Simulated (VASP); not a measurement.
# Settings for InP: energy along a vibration (SMASS = -2)

InP, Fm-3m (no. 225), atoms displaced along the mode, 2 atoms in the cell. PBE, energy along a line of displacements; PAW potentials In, P (PBE set). VASP 6.6.1.

Wanted: harmonic frequency within 1 %.

Space group without the displacement: Fm-3m (no. 225); Mode: optical mode at Gamma along [111].

POSCAR of the starting run:
```
InP
1.0
    0.0000000000      2.7688340000      2.7688340000
    2.7688340000      0.0000000000      2.7688340000
    2.7688340000      2.7688340000      0.0000000000
In P
1 1
Direct
   -0.0017719988     -0.0017719988     -0.0017719988
    0.5065687002      0.5065687002      0.5065687002

    0.0024531852   0.0024531852   0.0024531852
   -0.0090938202  -0.0090938202  -0.0090938202
```

The series start from k mesh: 5 × 5 × 5; Cutoff (eV): 340; Step along the mode (Å): 0.02; Precision and projection: Accurate, reciprocal space. Each series keeps the choices made before it, and each single choice may use up half of a tolerance.

## k mesh

| k mesh | Harmonic frequency (THz) | Time (s) |
|---|---|---|
| 2 × 2 × 2 | 4.354 | 17 |
| 3 × 3 × 3 | 5.791 | 19 |
| 4 × 4 × 4 | 3.918 | 27 |
| 5 × 5 × 5 | 5.229 | 42 |
| 6 × 6 × 6 | 5.485 | 62 |
| 8 × 8 × 8 (reference) | 4.719 | 123 |

Chosen: 8 × 8 × 8; the next looser run already misses, so convergence isn't shown beyond this value.

## Cutoff (eV)

| Cutoff (eV) | Harmonic frequency (THz) | Time (s) |
|---|---|---|
| 180 | 4.72 | 68 |
| 220 | 4.724 | 86 |
| 260 | 4.717 | 115 |
| 300 | 4.721 | 104 |
| 340 | 4.719 | 123 |
| 390 (reference) | 4.72 | 166 |

Chosen: 180, the loosest value from which every tighter one stays within half of the tolerance.

## Step along the mode (Å)

| Step along the mode (Å) | Harmonic frequency (THz) | Time (s) |
|---|---|---|
| 0.08 | 4.628 | 56 |
| 0.04 | 4.715 | 67 |
| 0.02 | 4.72 | 68 |
| 0.01 (reference) | 4.728 | 61 |

Chosen: 0.04.

## Precision and projection

| Precision and projection | Harmonic frequency (THz) | Time (s) |
|---|---|---|
| Accurate, reciprocal space | 4.715 | 67 |
| Normal, reciprocal space | 4.715 | 39 |
| Normal, Auto | 4.722 | 62 |

Chosen: Normal, reciprocal space, the fastest of those that stay within half of the tolerance.

## All choices together

| Input | Harmonic frequency (THz) | Time (s) |
|---|---|---|
| defaults on a coarse mesh (naive) | 5.805 | 3.4 |
| chosen settings | 4.715 | 39 |
| reference settings throughout | 4.718 | 197 |

The chosen settings stay within the tolerance of the reference run, but the reference itself isn't shown to be converged in: k mesh.

## The input

INCAR:
```
GGA = PE ; PREC = Normal
ENCUT = 180 ; EDIFF = 1E-7
ALGO = Normal ; LREAL = F
LASPH = T ; ISMEAR = 0
SIGMA = 0.03 ; ISYM = 0
LWAVE = F ; LCHARG = F
IBRION = 0 ; SMASS = -2
POTIM = 1 ; NSW = 9
NELMIN = 4 ; IWAVPR = 11
KPAR = 2
```

KPOINTS:
```
Automatic mesh
0
Gamma
  8 8 8
  0 0 0
```

POSCAR:
```
InP
1.0
    0.0000000000      2.7688340000      2.7688340000
    2.7688340000      0.0000000000      2.7688340000
    2.7688340000      2.7688340000      0.0000000000
In P
1 1
Direct
   -0.0035439975     -0.0035439975     -0.0035439975
    0.5131374003      0.5131374003      0.5131374003

    0.0049063705   0.0049063705   0.0049063705
   -0.0181876403  -0.0181876403  -0.0181876403
```

Commands:
```
cat potpaw_PBE.64/In/POTCAR potpaw_PBE.64/P/POTCAR > POTCAR
mpirun -np 2 vasp_std > vasp.out
```

The chosen input took VASP 6.6.1 39 s on 2 cores (AMD EPYC 7R43 (Zen 3)), a shared host.

## An input that fails: SMASS left out, so the atoms move under their forces

It runs to its end, but against the starting run it is off by 1.1 % in the harmonic frequency.

Changed tags against the starting input:
```
- SMASS = -2
```
